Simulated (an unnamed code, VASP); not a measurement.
## SnS2: VASP beside the unnamed code

Aim: how closely do two programs agree when they are given the same cell, functional and k mesh? The structure shown is the start of the unnamed-code relaxation below; VASP solves that cell, so the two are compared at the walk's first step.

Calculated with the unnamed code; plane waves, with VASP 6.6.1 beside it; PBE with D3(BJ).

## 1. The starting structure

The cell holds 3 atoms: 2 S and 1 Sn. Its edges and angles: a = 3.676 Å, b = 3.676 Å, c = 33.000 Å, α = 90.0°, β = 90.0°, γ = 120.0°. It derives from SnS2. Vacuum lies along c.

## 2. The unnamed code: relaxation, PBE with D3(BJ)

The unnamed code runs on its PAW soft_1 files.

The two programs are compared at the cell with which this relaxation starts, whose forces are those of its first step.

Contents of input.yaml:

```yaml
crystal:
  lattice:
    - [3.6758468805, 0.0, 0.0]
    - [-1.8379234403, 3.1833767789, 0.0]
    - [0.0, 0.0, 33.0]
  atoms:
    - { symbol: S, position: [0.0, 0.0, 0.4557262982] }
    - { symbol: Sn, position: [0.33333333, 0.66666666, 0.5000052775] }
    - { symbol: S, position: [0.66666667, 0.33333334, 0.5442737018] }
  periodic: [true, true, false]
kpoints:
  mp_grid: { grid: [6, 6, 1] }
hamiltonian:
  xc: pbe
  dispersion: d3bj
  pseudopotentials: { kind: paw, paw: { folder: soft_1 } }
scf:
  occupations: { method: fermi_dirac, width: 0.02 }
relax:
  f_tol: 0.01
  max_steps: 100
  cell: {}
```

Run with:

```
$ dft run input.yaml --threads 4 --pin off --max-ram 17510MiB --backend cpu --events-out ev --progress --plain --runs-dir out
```

Numbers of over 12 decimals in the logs are rounded to 6 here.

The log of the run:

```text
Warning: the atoms were moved onto the symmetric positions of the space group found under crystal.symmetry.tolerance 1.0e-5 (fractional; no operation is sought that the atoms, as they stand in a round, miss by more than twice it, and no atom is moved by as much as it), and the run uses the moved positions. Before a round's move an operation carried an atom to 2.32e-4 Å from where it should land, the largest such dist [...]
Engine: dft, aarch64-unknown-linux-gnu
Pseudopotentials: kind: paw
Pseudopotential: S, paw, valence charge 6, recommended cutoff 420 eV (normal), soft_1/S.paw
Pseudopotential: Sn, paw, valence charge 14, recommended cutoff 420 eV (normal), soft_1/Sn.paw
Functional definition: PBE
  parameter kappa = 0.804
  parameter beta = 0.066725
  exchange = pbe_x(kappa = kappa, mu = beta*pi^2/3)
  correlation = pbe_c(beta = beta)
Crystal: 3 atoms, lattice volume = 386.153 Å³
Basis set: ecut = 420 eV, 7539 PW (Γ), exchange–correlation on 50×50×450 points (8 copies of the dense FFT grid, shifted against one another)
Bands: 17, of which v1, the nominal top of the filled ones, is band 13 counted from 1 (12 counted from 0)
Symmetry: 12 space group operations
Space group: P-3m1 (ITA 164), of the structure as read, at distance tolerance 7.3e-5 Å
k-points: 7 of 36
Non-local potential: S, projectors of the file, l = 0: 2, l = 1: 2, l = 2: 1
Non-local potential: Sn, projectors of the file, l = 0: 2, l = 1: 2, l = 2: 2, l = 3: 1
PAW form: soft (Blöchl's): semilocal exchange-correlation on the pseudo side does not see the compensation charge
PAW one-centre angular grid: S, 110 points (default); XC on 64 Gauss nodes
PAW one-centre angular grid: Sn, 590 points (default); XC on 64 Gauss nodes
Initial density: superposition of atomic densities (neutral atoms: chi_scale 0, normalization atom)
Initial wavefunctions: pseudopotential atomic-orbital guess
Functional: x = pbe(κ = 0.804, μ = 0.219515), c = pbe(β = 0.066725)
SCF iter   1: F=—  HF=-7830.767890 eV  |F-HF|=—  |Δ(HF+E_count)|=         —  Δρ=1.73e-2  dr2=1.82e0  ethr=3.10e-3  ⟨swp⟩=17.6  Hψ=1339  notcnv=0
preconditioner: auto → Resta (q_TF=auto, 1.740 Å⁻¹)  ε∞=1.4  [insulator: Δε(μ)=2.129 eV  Ē_g=15.659 eV  σ=0.020 eV  W_gap=1.00  n_scr=18 (ndim 8)  ℏωp=9.6 eV  f_vac=0.787  D(μ)=0.00/eV (n_scr^D=0)  ε∞_Penn≈1.4  vacuum switching on, ρ_ref=1.8e-2 e/Å³]
SCF iter   2: F=—  HF=-7830.267771 eV  |F-HF|=—  |Δ(HF+E_count)|=   5.00e-1  Δρ=7.30e-3  dr2=2.11e-1  ethr=3.10e-3  ⟨swp⟩=5.0  Hψ=391  notcnv=0
[...]
SCF iter   9: F=-7830.234074 eV  HF=-7830.234074 eV  |F-HF|=7.64e-8  |Δ(HF+E_count)|=   6.32e-7  Δρ=4.62e-6  dr2=6.06e-8  ethr=3.85e-10  ⟨swp⟩=6.3  Hψ=731  notcnv=0
SCF 1 converged in 9 iterations: F = -7830.234074 eV  dr2 = 6.06e-8
  greatest PAW one-centre occupation: 0.993 electrons in one spin orbital (limit 2), on the Sn atom at site 1 (counted from 0), in its partial waves of l = 2
relax step   1: F+E_penalty+E_count = -7830.23407415 eV  Δ(F+E_penalty+E_count) = +0.000e0 eV  max|allowed force component| = 2.017e-1 eV/Å  Δτ_max = 0.0000 Å  P = +0.127 N/m  Ω = 386.153 Å³  fix = [c, alpha, beta]  reactions: c +0.000 N/m  (9 SCF iters, dr2 threshold 1.00e-7 eV, accepted)
[...]
relax step   2: F+E_penalty+E_count = -7830.22936197 eV  Δ(F+E_penalty+E_count) = +4.712e-3 eV  max|allowed force component| = 2.995e-1 eV/Å  Δτ_max = 0.0536 Å  P = -0.243 N/m  Ω = 382.007 Å³  energy of the carried Pulay correction = +5.805e-5 eV  fix = [c, alpha, beta]  (6 SCF iters, dr2 threshold 3.00e-7 eV, rejected (line search))
[...]
relax step   3: F+E_penalty+E_count = -7830.23829445 eV  Δ(F+E_penalty+E_count) = -4.220e-3 eV  max|allowed force component| = 1.892e-3 eV/Å  Δτ_max = 0.0218 Å  P = -0.030 N/m  Ω = 384.378 Å³  energy of the carried Pulay correction = +2.478e-5 eV  fix = [c, alpha, beta]  reactions: c -0.000 N/m  (9 SCF iters, accepted)
[...]
relax step   4: F+E_penalty+E_count = -7830.23826988 eV  Δ(F+E_penalty+E_count) = +2.457e-5 eV  max|allowed force component| = 1.890e-3 eV/Å  Δτ_max = 0.0000 Å  P = -0.031 N/m  Ω = 384.378 Å³  fix = [c, alpha, beta]  reactions: c -0.000 N/m  stress off target by 3.06e-2 N/m on what of the cell is left free  SCF on the basis re-selected at this cell (its energy is not comparable with the rows above)  (7 SCF iters)
basis re-selected at this cell: Δ(F+E_penalty+E_count) = +2.457e-5 eV, ΔP = -0.000 N/m vs the last step (what re-selecting the basis moved, of the pressure what is left beyond the Pulay correction that the steps carried, after the strain that the cell walked since its last selection, with what the two solves' SCF thresholds leave and, on support functions, any second-order correction that the steps lacked; it is no m [...]
SCF converged after 7 iterations
Free energy (F): -7830.238270 eV
Harris-Foulkes:  -7830.238270 eV  (|F-HF|=4.82e-11)
Internal energy: -7830.238270 eV  (E = F + TS)
E sigma→0 (E₀):  -7830.238270 eV
Fermi energy:    -5.976830 eV
--- Per-component energies (eV) ---
  E_band       = -458.775864
  E_kinetic    = 378.593530
  E_local      = -37767.661806  (includes V_loc(G=0)·N_el)
  E_nonlocal   = 214.305718
  E_hartree    = 18653.120509
  E_xc         = -302.097343
  E_vxc        = -243.751757  (∫ρ·V_xc dr)
  E_paw        = -5589.120283  (= ΣΔE_a)
  E_vpaw       = -346.502660  (= ΣTr[D̂ρ^β])
  E_aug_tail   = 0.000294  (compensation charges beyond the density's cutoff)
  E_ewald      = 16583.315829
  E_disp       = -0.694719  (pairwise vdW)
  E_smearing   = -0.000000  (= −TS)
  E_closure    = 0.000000  (closes the sum)
  Σ components = -7830.238270   (vs F -7830.238270, Δ=0.00e0)
--- Forces (eV/Å), atoms counted from 1 ---
  atom   1  S     -0.00000000    -0.00000000     0.00188992
  atom   2  Sn     0.00000000    -0.00000000     0.00000000
  atom   3  S      0.00000000     0.00000000    -0.00188992
  max |Σ_I F_I| component: 9.25e-18 eV/Å
--- 2D stress c σ (N/m, compression-positive) ---
       -0.030634       0.000000      -0.000000
        0.000000      -0.030634       0.000000
       -0.000000       0.000000      -0.000000
  P = ½ c Tr σ = -0.0306 N/m
--- Relaxed structure (3 steps of the walk, 2 accepted, 1 SCFs on fresh bases) ---
  F+E_penalty+E_count = -7830.23826988 eV   max|allowed force component| = 1.890e-3 eV/Å   (the final SCF, on the basis selected at the relaxed cell)
  cell:  # Å, volume = 384.3776 Å³
    - [3.667387, 2.8801104798064224e-11, 0]
    - [-1.833693, 3.176050, 0]
    - [0, 0, 33.0]
  atoms:
    - { symbol: S, position: [-3.799659040080104e-19, 0, 0.455066] }
    - { symbol: Sn, position: [0.333333, 0.666667, 0.500000] }
    - { symbol: S, position: [0.666667, 0.333333, 0.544934] }
```

Wall time 5.6 s (4 threads of Arm Neoverse V1, shared host); peak memory 0.59 GiB.

The column dr2 measures how far the density is from self-consistency, as an energy; F and HF (Harris–Foulkes) agree once it is small.

## 3. VASP: single point, PBE with D3(BJ), start cell, pair 1

The same cell, functional, mesh and smearing now go to VASP, with its own data sets.

Lines of VASP's logs that name or quote its potential files are left out.

Contents of INCAR:

```
SYSTEM = SnS2
PREC = Accurate
ENCUT = 400
EDIFF = 1E-06
NELM = 120
ISMEAR = -1
SIGMA = 0.02
LREAL = .FALSE.
ALGO = Normal
GGA = PE
IVDW = 12
NBANDS = 19
LORBIT = 11
LWAVE = .FALSE.
LCHARG = .FALSE.
ISIF = 2
LDIPOL = .TRUE.
IDIPOL = 3
DIPOL = 0.5 0.5 0.5
LVHAR = .TRUE.
LASPH = .TRUE.
GGA_COMPAT = .FALSE.
EFERMI = MIDGAP
NELMDL = -8
KPAR = 2
```

Contents of POSCAR:

```
SnS2
1.0
    3.6758470000      0.0000000000      0.0000000000
   -1.8379230000      3.1833770000      0.0000000000
    0.0000000000      0.0000000000     33.0000000000
S Sn
2 1
Direct
    0.0000000000      0.0000000000      0.4557263030
    0.6666665377      0.3333334380      0.5442736970
    0.3333331903      0.6666665620      0.5000000000
```

Contents of KPOINTS:

```
Automatic mesh
0
Gamma
6 6 1
0 0 0
```

Potentials, in the order of the species: S and Sn_d (PBE family, release 64).

Run with:

```
$ mpirun -np 2 vasp_std
```

The log of the run:

```text
[banner, memory and clock lines left out]
running    2 mpi-ranks, on    1 nodes
 distrk:  each k-point on    1 cores,    2 groups
 distr:  one band on    1 cores,    1 groups

 POSCAR found type information on POSCAR S Sn
 POSCAR found :  2 types and       3 ions
 LDA part: xc-table for (Slater+PW92), standard interpolation
 POSCAR, INCAR and KPOINTS ok, starting setup
 FFT: planning ... GRIDC
 FFT: planning ... GRID_SOFT
 FFT: planning ... GRID
 WAVECAR not read
 entering main loop
       N       E                     dE             d eps       ncg     rms          rms(c)
DAV:   1     0.174793008862E+03    0.17479E+03   -0.93268E+03   322   0.831E+02
DAV:   2     0.101450245609E+02   -0.16465E+03   -0.16066E+03   350   0.213E+02
DAV:   3    -0.130932150409E+02   -0.23238E+02   -0.23182E+02   337   0.890E+01
DAV:   4    -0.137192613609E+02   -0.62605E+00   -0.62550E+00   393   0.185E+01
DAV:   5    -0.137286290985E+02   -0.93677E-02   -0.93650E-02   422   0.216E+00
DAV:   6    -0.137290021177E+02   -0.37302E-03   -0.37302E-03   390   0.322E-01
DAV:   7    -0.137290056138E+02   -0.34961E-05   -0.34960E-05   425   0.342E-02
DAV:   8    -0.137290057489E+02   -0.13511E-06   -0.13516E-06   323   0.598E-03    0.841E+00
DAV:   9    -0.132254306293E+02    0.50358E+00   -0.10921E+00   408   0.112E+01    0.616E+00
DAV:  10    -0.132147967252E+02    0.10634E-01   -0.51799E-01   349   0.481E+00    0.927E-01
DAV:  11    -0.131969470393E+02    0.17850E-01   -0.94144E-02   370   0.303E+00    0.709E-01
DAV:  12    -0.131975601951E+02   -0.61316E-03   -0.58433E-03   302   0.485E-01    0.167E-01
DAV:  13    -0.131975749698E+02   -0.14775E-04   -0.70761E-04   369   0.274E-01    0.108E-01
DAV:  14    -0.131976394087E+02   -0.64439E-04   -0.13803E-04   323   0.764E-02    0.362E-02
[...]
DAV:  18    -0.131977994077E+02   -0.70519E-04   -0.67901E-06   243   0.147E-02    0.116E-02
DAV:  19    -0.131978184622E+02   -0.19055E-04   -0.15773E-06   296   0.770E-03    0.689E-03
DAV:  20    -0.131978288756E+02   -0.10413E-04   -0.50951E-07   277   0.482E-03    0.312E-03
DAV:  21    -0.131978328017E+02   -0.39260E-05   -0.73787E-08   288   0.162E-03    0.918E-04
DAV:  22    -0.131978369936E+02   -0.41919E-05   -0.38619E-08   274   0.761E-04    0.717E-04
DAV:  23    -0.131978384936E+02   -0.15001E-05   -0.10671E-08   251   0.567E-04    0.610E-04
DAV:  24    -0.131978395259E+02   -0.10322E-05   -0.16372E-08   263   0.653E-04    0.124E-04
DAV:  25    -0.131978396496E+02   -0.12376E-06   -0.76105E-10   252   0.346E-04
   1 F= -.13892421E+02 E0= -.13892421E+02  d E =-.212942E-18
```

From OUTCAR (step 3):

```text
ion  position               nearest neighbor table
   1  0.000  0.000  0.456-   3 2.58   3 2.58   3 2.58
   2  0.667  0.333  0.544-   3 2.58   3 2.58   3 2.58
   3  0.333  0.667  0.500-   2 2.58   1 2.58   1 2.58   2 2.58   1 2.58   2 2.58

  LATTYP: Found a hexagonal cell.
 ALAT       =     3.6758470000
 C/A-ratio  =     8.9775227315

 Subroutine GETGRP returns: Found 12 space group operations
 (whereof  6 operations were pure point group operations)

The static configuration has the point symmetry C_3v.
 The point group associated with its full space group is D_3d.

 Found      7 irreducible k-points:

   k-points           NKPTS =      7   k-points in BZ     NKDIM =      7   number of bands    NBANDS=     19

   dimension x,y,z NGX =    24 NGY =   24 NGZ =  216
   dimension x,y,z NGXF=    48 NGYF=   48 NGZF=  432

   ENCUT  =  400.0 eV  29.40 Ry    5.42 a.u.   5.99  5.99 53.81*2*pi/ulx,y,z

   NELECT =      26.0000    total number of electrons

 k-points in reciprocal lattice and weights: Automatic mesh
   0.00000000  0.00000000  0.00000000       0.028
   0.16666667  0.00000000  0.00000000       0.167
   0.33333333  0.00000000  0.00000000       0.167
   0.50000000 -0.00000000  0.00000000       0.083
   0.16666667  0.16666667  0.00000000       0.167
   0.33333333  0.16666667  0.00000000       0.333
   0.33333333  0.33333333  0.00000000       0.056

 dipolmoment           0.000000      0.000000     -0.000000 electrons x Angstroem

 average (electrostatic) potential at core
       1 -95.0432       2 -95.0432       3-111.1313

 E-fermi :  -3.9977

 k-point     1 :       0.0000    0.0000    0.0000
  band No.  band energies     occupation
    ...
      9      -5.5772      2.00000
     10      -5.3110      2.00000
     11      -5.3110      2.00000
     12      -4.9254      2.00000
     13      -4.9254      2.00000
     14      -2.3530      0.00000
     15      -0.9834      0.00000
     16       0.6435      0.00000
     17       0.6435      0.00000
     18       1.6061      0.00000
    ...

 k-point     2 :       0.1667    0.0000    0.0000
  band No.  band energies     occupation
    ...
      9      -6.9187      2.00000
     10      -5.9705      2.00000
     11      -5.8675      2.00000
     12      -5.4552      2.00000
     13      -4.8177      2.00000
     14      -1.8285      0.00000
     15      -0.1145      0.00000
     16       0.8774      0.00000
     17       1.2440      0.00000
     18       1.8633      0.00000
    ...

 k-point     3 :       0.3333    0.0000    0.0000
  band No.  band energies     occupation
    ...
      9      -8.4765      2.00000
     10      -6.7751      2.00000
     11      -6.7601      2.00000
     12      -5.2706      2.00000
     13      -4.9580      2.00000
     14      -2.6768      0.00000
     15       0.1894      0.00000
     16       1.4915      0.00000
     17       1.8857      0.00000
     18       2.4236      0.00000
    ...

 Edisp (eV)   -0.69458

  Total       0.03641     0.03641     0.54847     0.00000     0.00000     0.00000
  in kB       0.15106     0.15106     2.27565     0.00000     0.00000     0.00000
  external pressure =        0.86 kB  Pullay stress =        0.00 kB

  energy-cutoff  :      400.00
  volume of cell :      386.15
      direct lattice vectors                 reciprocal lattice vectors
     3.675847000  0.000000000  0.000000000     0.272046143  0.157065866  0.000000000
    -1.837923000  3.183377000  0.000000000     0.000000000  0.314131817  0.000000000
     0.000000000  0.000000000 33.000000000     0.000000000  0.000000000  0.030303030

 POSITION                                       TOTAL-FORCE (eV/Angst)
 -----------------------------------------------------------------------------------
      0.00000      0.00000     15.03897         0.000000      0.000000     -0.197171
      1.83792      1.06113     17.96103         0.000000      0.000000      0.197171
     -0.00000      2.12225     16.50000         0.000000      0.000000      0.000000
 -----------------------------------------------------------------------------------
    total drift:                                0.000468     -0.000043      0.000183

  FREE ENERGIE OF THE ION-ELECTRON SYSTEM (eV)
  ---------------------------------------------------
  free  energy   TOTEN  =       -13.8924207822 eV

  energy  without entropy=      -13.8924207822  energy(sigma->0) =      -13.89242078

 vacuum level on the upper side and lower side of the slab         1.985         1.985

 total charge
# of ion       s       p       d       tot
------------------------------------------
    1        1.363   2.341   0.000   3.703
    2        1.363   2.341   0.000   3.703
    3        1.016   1.035  10.143  12.194
--------------------------------------------------
tot          3.741   5.716  10.143  19.600

[... 3 further parts left out ...]
```

## 4. Differences

Known differences besides the potentials themselves: the unnamed code cuts the interaction across the vacuum, VASP repeats the sheet with a dipole correction (LDIPOL); the cutoff is 420 eV in the unnamed code and 400 eV in VASP. Total energies have different zeros and are not compared.

Forces (eV/Å; atoms numbered as in POSCAR):

```
atom       unnamed x, y, z          VASP x, y, z
  S1  0.000, 0.000, -0.202  0.000, 0.000, -0.197
  S2   0.000, 0.000, 0.202   0.000, 0.000, 0.197
 Sn3   0.000, 0.000, 0.000   0.000, 0.000, 0.000
```

The forces differ by 2.1 meV/Å r.m.s., which is 2.3 % of the r.m.s. force of 0.093 eV/Å (both taken over all components). Where the cell holds vacuum, a pressure given here is an average over it and none of the material.

## 5. The unnamed code: relaxation, PBE with D3(BJ)

The two programs are compared at the cell with which this relaxation starts, whose forces are those of its first step. This pair takes another cell of the material, with 6 atoms against 3 for the pair before.

The structure compared here is the start of the unnamed-code relaxation; VASP solves that cell, so the two are compared at the walk's first step.

input.yaml, the sections that differ from step 2:

```yaml
crystal:
  lattice:
    - [3.6758468805, 0.0, 0.0]
    - [-1.8379234403, 3.1833767789, 0.0]
    - [0.0, 0.0, 45.4]
  atoms:
    - { symbol: S, position: [0.0, 0.0, 0.3998729221] }
    - { symbol: Sn, position: [0.33333333, 0.66666666, 0.4320580793] }
    - { symbol: S, position: [0.66666667, 0.33333334, 0.4642355733] }
    - { symbol: S, position: [0.0, 0.0, 0.5357644267] }
    - { symbol: Sn, position: [0.66666667, 0.33333334, 0.567949584] }
    - { symbol: S, position: [0.33333333, 0.66666666, 0.6001270779] }
  periodic: [true, true, false]
output:
  write_density: true
  write_potential: true
  elf: true
  volumetric_format: npy
# kpoints, hamiltonian, scf, relax: as in step 2
```

Run with:

```
$ dft run input.yaml --threads 4 --pin off --max-ram 17510MiB --backend cpu --events-out ev --progress --plain --runs-dir out
```

The log of the run:

```text
[...]
Crystal: 6 atoms, lattice volume = 531.253 Å³
Basis set: ecut = 420 eV, 10351 PW (Γ), exchange–correlation on 50×50×640 points (8 copies of the dense FFT grid, shifted against one another)
Bands: 32, of which v1, the nominal top of the filled ones, is band 26 counted from 1 (25 counted from 0)
Symmetry: 6 space group operations
[...]
k-points: 7 of 36 (time reversal used)
[...]
- [-1.833744, 3.176138, 0]
    - [0, 0, 45.4]
  atoms:
    - { symbol: S, position: [4.968298745589446e-18, 2.484149372794725e-18, 0.403011] }
    - { symbol: Sn, position: [0.333333, 0.666667, 0.435660] }
    - { symbol: S, position: [0.666667, 0.333333, 0.468255] }
    - { symbol: S, position: [-6.353738356254663e-18, -3.1768691781273355e-18, 0.531752] }
    - { symbol: Sn, position: [0.666667, 0.333333, 0.564356] }
    - { symbol: S, position: [0.333333, 0.666667, 0.596975] }
[key lines of the parts left out:]
SCF converged after 8 iterations
Free energy (F): -15660.696472 eV
Fermi energy:    -6.001470 eV
P = ½ c Tr σ = 0.0423 N/m
```

Wall time 26 s (4 threads of Arm Neoverse V1, shared host); peak memory 0.82 GiB.

(Continued in part 2 of 2.)

[Lines on the potential files, build, host, timing and source positions are cut from VASP's logs without a mark.]

[Logs are printed without paths, hosts, clocks, repeated set-up lines and the standing remarks that a program may print on its own settings, such as how far it seeks lower states.]

[Hosts, paths, dates, database ids (printed as entryN), source tags and the programs' standing remarks are cut or masked in the printed files.]

[VASP runs that did not converge can be left out without a line of their own.]
